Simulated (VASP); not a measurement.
# ZrPbO3 (P4/mmm) in VASP: further runs, part 2 of 2

VASP 6.6.1.

## Step 3: Single point, r2SCAN (strain +0.040 along x and y, +0.080 along z)

POSCAR reads:

```
ZrPbO3
1.0
    4.3772903200      0.0000000000      0.0000000000
    0.0000000000      4.3772903200      0.0000000000
    0.0000000000      0.0000000000      4.5456476400
Zr Pb O
1 1 3
Direct
    0.0000000000      0.0000000000      0.0000000000
    0.5000000000      0.5000000000      0.5000000000
    0.5000000000      0.0000000000      0.0000000000
    0.0000000000      0.0000000000      0.5000000000
    0.0000000000      0.5000000000      0.0000000000
```

INCAR.step1 reads:

```
SYSTEM = ZrPbO3
PREC = Accurate
ENCUT = 520
ISMEAR = 0
SIGMA = 0.05
LREAL = .FALSE.
LASPH = .TRUE.
NELM = 100
NBANDS = 30
GGA = PE
ALGO = Normal
EDIFF = 1E-4
LWAVE = .TRUE.
LCHARG = .FALSE.
```

INCAR.step2 reads:

```
SYSTEM = ZrPbO3
PREC = Accurate
ENCUT = 520
EDIFF = 1E-6
ISMEAR = 0
SIGMA = 0.05
LREAL = .FALSE.
LASPH = .TRUE.
NELM = 100
ALGO = Normal
ISIF = 2
LWAVE = .FALSE.
LCHARG = .FALSE.
METAGGA = R2SCAN
LMIXTAU = .TRUE.
NBANDS = 30
ISTART = 1
```

KPOINTS reads:

```
regular mesh
0
G
  6 6 6
  0 0 0
```

Potentials or basis: VASP PAW PBE potentials, release 64 (Zr_sv, Pb_d, O).

Launch:

```
cat potpaw_PBE.64/Zr_sv/POTCAR potpaw_PBE.64/Pb_d/POTCAR potpaw_PBE.64/O/POTCAR > POTCAR
cp INCAR.step1 INCAR
mpirun -np 1 vasp_std > vasp.out
cp INCAR.step2 INCAR
mpirun -np 1 vasp_std > vasp.out
```

Wall time 5.4 min (1 thread of Intel Xeon 6975P-C, shared host); peak memory 0.28 GiB.

The run converged. Its results:

* Free energy: -109.1691 eV
* Pressure: -21.2 GPa
* Band gap on the k mesh: 2.14 eV, indirect (least direct gap 2.54 eV)

Stress tensor (GPa, compression positive):
```
-20.24   0.00   0.00
  0.00 -20.24   0.00
  0.00   0.00 -23.01
```

Levels at points of the mesh, in eV from the valence-band top:
```
           k point  band 18  band 19  band 20  band 21  band 22  band 23  band 24  band 25  band 26  band 27
(0.00, 0.00, 0.00)    -0.79    -0.79    -0.67    -0.66    -0.66     3.48     3.48     3.56     5.33     5.55
(0.50, 0.00, 0.00)    -1.54    -1.01    -0.63    -0.60    -0.40     2.14     3.53     4.41     4.56     5.61
(0.50, 0.50, 0.00)    -1.93    -1.78    -1.78    -1.25     0.00     3.82     4.01     4.01     5.19     5.19
(0.00, 0.00, 0.50)    -1.62    -1.02    -0.60    -0.60    -0.55     2.32     3.60     4.44     4.44     5.55
(0.50, 0.00, 0.50)    -1.74    -1.70    -1.48    -1.20    -0.06     3.75     3.91     4.07     4.86     5.22
(0.50, 0.50, 0.50)    -3.54    -3.19    -0.09    -0.09    -0.01     4.89     4.89     4.89     5.98     5.98
```

Caveat: the cell differs from its parent crystal (strain +0.040 along x and y, +0.080 along z); the PAW data sets were made with another functional, which shifts forces and pressure a little; spin-orbit coupling is left out, which moves the levels of the heavy elements.

## Step 4: Single point, r2SCAN (strain -0.040 along x and y, +0.000 along z)

POSCAR: that of step 3 with these lines changed.

```diff
@@ -2,5 +2,5 @@
 1.0
-    4.3772903200      0.0000000000      0.0000000000
-    0.0000000000      4.3772903200      0.0000000000
-    0.0000000000      0.0000000000      4.5456476400
+    4.0405756800      0.0000000000      0.0000000000
+    0.0000000000      4.0405756800      0.0000000000
+    0.0000000000      0.0000000000      4.2089330000
 Zr Pb O
```

INCAR.step1 reads:

```
ALGO = Normal
EDIFF = 1E-4
ENCUT = 520
GGA = PE
ISMEAR = 0
LASPH = True
LCHARG = False
LREAL = False
LWAVE = True
NBANDS = 30
NELM = 80
PREC = Accurate
SIGMA = 0.05
```

INCAR.step2 reads:

```
ALGO = Normal
EDIFF = 1E-6
ENCUT = 520
ISIF = 2
ISMEAR = 0
ISTART = 1
LASPH = True
LCHARG = False
LMIXTAU = True
LREAL = False
LWAVE = False
METAGGA = R2SCAN
NBANDS = 30
NELM = 80
PREC = Accurate
SIGMA = 0.05
```

KPOINTS reads:

```
k-points
0
Gamma
  6 6 6
```

Launch:

```
cat potpaw_PBE.64/Zr_sv/POTCAR potpaw_PBE.64/Pb_d/POTCAR potpaw_PBE.64/O/POTCAR > POTCAR
cp INCAR.step1 INCAR
mpirun -np 1 vasp_std > vasp.out
cp INCAR.step2 INCAR
mpirun -np 1 vasp_std > vasp.out
```

Run time: 1.8 min. Hardware: 1 thread of Intel Xeon 6975P-C (Granite Rapids), shared host; peak memory 0.23 GiB.

It converged, with:

```
Free energy            : -110.2007 eV
Pressure               : 9.5 GPa
Band gap on the k mesh : 2.75 eV, direct
```

Stress tensor (GPa, compression positive):
```
13.24  0.00  0.00
 0.00 13.24  0.00
 0.00  0.00  2.16
```

Levels at points of the mesh, in eV from the valence-band top:
```
           k point  band 19  band 20  band 21  band 22  band 23  band 24  band 25  band 26
(0.00, 0.00, 0.00)    -1.25    -0.65    -0.46    -0.46     4.19     4.19     4.30     6.95
(0.50, 0.00, 0.00)    -1.52    -0.70    -0.52     0.00     2.75     4.25     5.57     5.79
(0.50, 0.50, 0.00)    -2.49    -1.96    -1.06    -0.10     4.62     5.13     5.13     6.74
(0.00, 0.00, 0.50)    -1.53    -0.51    -0.51    -0.20     2.99     4.32     5.60     5.60
(0.50, 0.00, 0.50)    -2.10    -1.55    -0.76    -0.19     4.79     4.99     4.99     6.24
(0.50, 0.50, 0.50)    -3.67    -0.26    -0.26    -0.12     6.30     6.30     6.31     7.92
```

Caveat: the cell differs from its parent crystal (strain -0.040 along x and y, +0.000 along z); the PAW data sets were made with another functional, which shifts forces and pressure a little; spin-orbit coupling is left out, which moves the levels of the heavy elements. A k mesh can miss the band edges.

## Step 5: Single point, r2SCAN (strain +0.000 along x and y, -0.040 along z)

POSCAR: that of step 4 with these lines changed.

```diff
@@ -2,5 +2,5 @@
 1.0
-    4.0405756800      0.0000000000      0.0000000000
-    0.0000000000      4.0405756800      0.0000000000
-    0.0000000000      0.0000000000      4.2089330000
+    4.2089330000      0.0000000000      0.0000000000
+    0.0000000000      4.2089330000      0.0000000000
+    0.0000000000      0.0000000000      4.0405756800
 Zr Pb O
```

INCAR.step1 reads:

```
SYSTEM = ZrPbO3
PREC = Accurate
ENCUT = 520
ISMEAR = 0
SIGMA = 0.05
LREAL = .FALSE.
LASPH = .TRUE.
NELM = 60
NBANDS = 30
GGA = PE
ALGO = Normal
EDIFF = 1E-4
LWAVE = .TRUE.
LCHARG = .FALSE.
```

INCAR.step2 reads:

```
SYSTEM = ZrPbO3
PREC = Accurate
ENCUT = 520
EDIFF = 1E-6
ISMEAR = 0
SIGMA = 0.05
LREAL = .FALSE.
LASPH = .TRUE.
NELM = 60
ALGO = Normal
ISIF = 2
LWAVE = .FALSE.
LCHARG = .FALSE.
METAGGA = R2SCAN
LMIXTAU = .TRUE.
NBANDS = 30
ISTART = 1
```

KPOINTS reads:

```
Automatic mesh
0
G
  6 6 6
  0 0 0
```

Launch:

```
cat potpaw_PBE.64/Zr_sv/POTCAR potpaw_PBE.64/Pb_d/POTCAR potpaw_PBE.64/O/POTCAR > POTCAR
cp INCAR.step1 INCAR
mpirun -np 1 vasp_std > vasp.out
cp INCAR.step2 INCAR
mpirun -np 1 vasp_std > vasp.out
```

It took 87 s on 1 thread of Intel Xeon 6975P-C (Granite Rapids), shared host; peak memory 0.23 GiB.

Results (log left out):

* Free energy: -110.2965 eV
* Pressure: 1.7 GPa
* Band gap on the k mesh: 2.61 eV, direct

Stress tensor (GPa, compression positive):
```
-1.85  0.00  0.00
 0.00 -1.85  0.00
 0.00  0.00  8.69
```

Levels at points of the mesh, in eV from the valence-band top:
```
           k point  band 18  band 19  band 20  band 21  band 22  band 23  band 24  band 25  band 26  band 27
(0.00, 0.00, 0.00)    -1.17    -1.05    -0.57    -0.57    -0.41     4.10     4.21     4.21     6.81     6.81
(0.50, 0.00, 0.00)    -1.49    -1.38    -0.61    -0.45    -0.15     2.86     4.25     5.41     5.59     7.02
(0.50, 0.50, 0.00)    -1.97    -1.97    -1.38    -0.72    -0.14     4.69     4.69     5.02     6.22     6.22
(0.00, 0.00, 0.50)    -1.68    -1.34    -0.61    -0.61     0.00     2.61     4.17     5.51     5.51     7.22
(0.50, 0.00, 0.50)    -2.38    -2.07    -1.83    -0.98    -0.05     4.65     4.77     5.02     6.19     6.72
(0.50, 0.50, 0.50)    -3.89    -3.58    -0.17    -0.10    -0.10     6.04     6.13     6.13     7.48     7.87
```

Caveat: the cell differs from its parent crystal (strain +0.000 along x and y, -0.040 along z); the PAW data sets were made with another functional, which shifts forces and pressure a little; spin-orbit coupling is left out, which moves the levels of the heavy elements. A k mesh can miss the band edges.

## Step 6: Single point, r2SCAN (strain +0.000 along x and y, +0.040 along z)

POSCAR: that of step 5 with these lines changed.

```diff
@@ -4,3 +4,3 @@
     0.0000000000      4.2089330000      0.0000000000
-    0.0000000000      0.0000000000      4.0405756800
+    0.0000000000      0.0000000000      4.3772903200
 Zr Pb O
```

INCAR.step1 reads:

```
ALGO = Normal ; EDIFF = 1E-4
ENCUT = 520 ; GGA = PE
ISMEAR = 0 ; LASPH = T
LCHARG = F ; LREAL = F
LWAVE = T ; NBANDS = 30
NELM = 100 ; PREC = Accurate
SIGMA = 0.05
```

INCAR.step2 reads:

```
ALGO = Normal ; EDIFF = 1E-7
ENCUT = 520 ; ISIF = 2
ISMEAR = 0 ; ISTART = 1
LASPH = T ; LCHARG = F
LMIXTAU = T ; LREAL = F
LWAVE = F ; METAGGA = R2SCAN
NBANDS = 30 ; NELM = 100
PREC = Accurate ; SIGMA = 0.05
```

KPOINTS reads:

```
k-points
0
Gamma
  6 6 6
```

Potentials or basis: VASP PAW PBE potentials, release 64 (Zr_sv, Pb_d, O).

Launch:

```
cat potpaw_PBE.64/Zr_sv/POTCAR potpaw_PBE.64/Pb_d/POTCAR potpaw_PBE.64/O/POTCAR > POTCAR
cp INCAR.step1 INCAR
mpirun -np 1 vasp_std > vasp.out
cp INCAR.step2 INCAR
mpirun -np 1 vasp_std > vasp.out
```

It took 2 min on 1 thread of Intel Xeon 6975P-C (Granite Rapids), shared host; peak memory 0.26 GiB.

It converged, with:

* Free energy: -110.1349 eV
* Pressure: -10.3 GPa
* Band gap on the k mesh: 2.47 eV, indirect (least direct gap 2.68 eV)

Stress tensor (GPa, compression positive):
```
 -8.34   0.00   0.00
  0.00  -8.34   0.00
  0.00   0.00 -14.29
```

Levels at points of the mesh, in eV from the valence-band top:
```csv
k point,band 18,band 19,band 20,band 21,band 22,band 23,band 24,band 25,band 26,band 27
"(0.00, 0.00, 0.00)",-0.95,-0.95,-0.64,-0.58,-0.58,3.89,3.89,3.98,6.13,6.40
"(0.50, 0.00, 0.00)",-1.52,-1.20,-0.65,-0.58,-0.21,2.47,3.95,5.01,5.19,6.50
"(0.50, 0.50, 0.00)",-2.06,-2.06,-2.01,-1.15,0.00,4.26,4.58,4.58,5.97,5.97
"(0.00, 0.00, 0.50)",-1.61,-1.21,-0.58,-0.58,-0.38,2.68,4.02,5.04,5.04,6.41
"(0.50, 0.00, 0.50)",-1.98,-1.72,-1.66,-1.00,-0.08,4.28,4.46,4.56,5.57,6.01
"(0.50, 0.50, 0.50)",-3.75,-3.43,-0.12,-0.12,-0.01,5.60,5.60,5.60,6.93,6.93
```

Caveat: the cell differs from its parent crystal (strain +0.000 along x and y, +0.040 along z); the PAW data sets were made with another functional, which shifts forces and pressure a little; spin-orbit coupling is left out, which moves the levels of the heavy elements. A k mesh can miss the band edges.

## Step 7: The runs side by side

| cell | gap on the mesh (eV) | pressure (GPa) |
| --- | --- | --- |
| a = 4.377, b = 4.377, c = 4.209 Å, 5 atoms | 2.30 | -14.7 |
| a = 4.377, b = 4.377, c = 4.546 Å, 5 atoms | 2.14 | -21.2 |
| a = 4.041, b = 4.041, c = 4.209 Å, 5 atoms | 2.75 | 9.5 |
| a = 4.209, b = 4.209, c = 4.041 Å, 5 atoms | 2.61 | 1.7 |
| a = 4.209, b = 4.209, c = 4.377 Å, 5 atoms | 2.47 | -10.3 |

Alike in all rows: task single point; level r2SCAN; potentials or basis VASP PAW PBE potentials, release 64 (Zr_sv, Pb_d, O); no spin polarisation; k mesh 6 × 6 × 6; cutoff (eV) 520; smearing gaussian 0.05 eV.

Caveats: the PAW data sets were made with another functional, which shifts forces and pressure a little; spin-orbit coupling is left out, which moves the levels of the heavy elements.

Absolute energies hang on the potentials; compare differences alone.
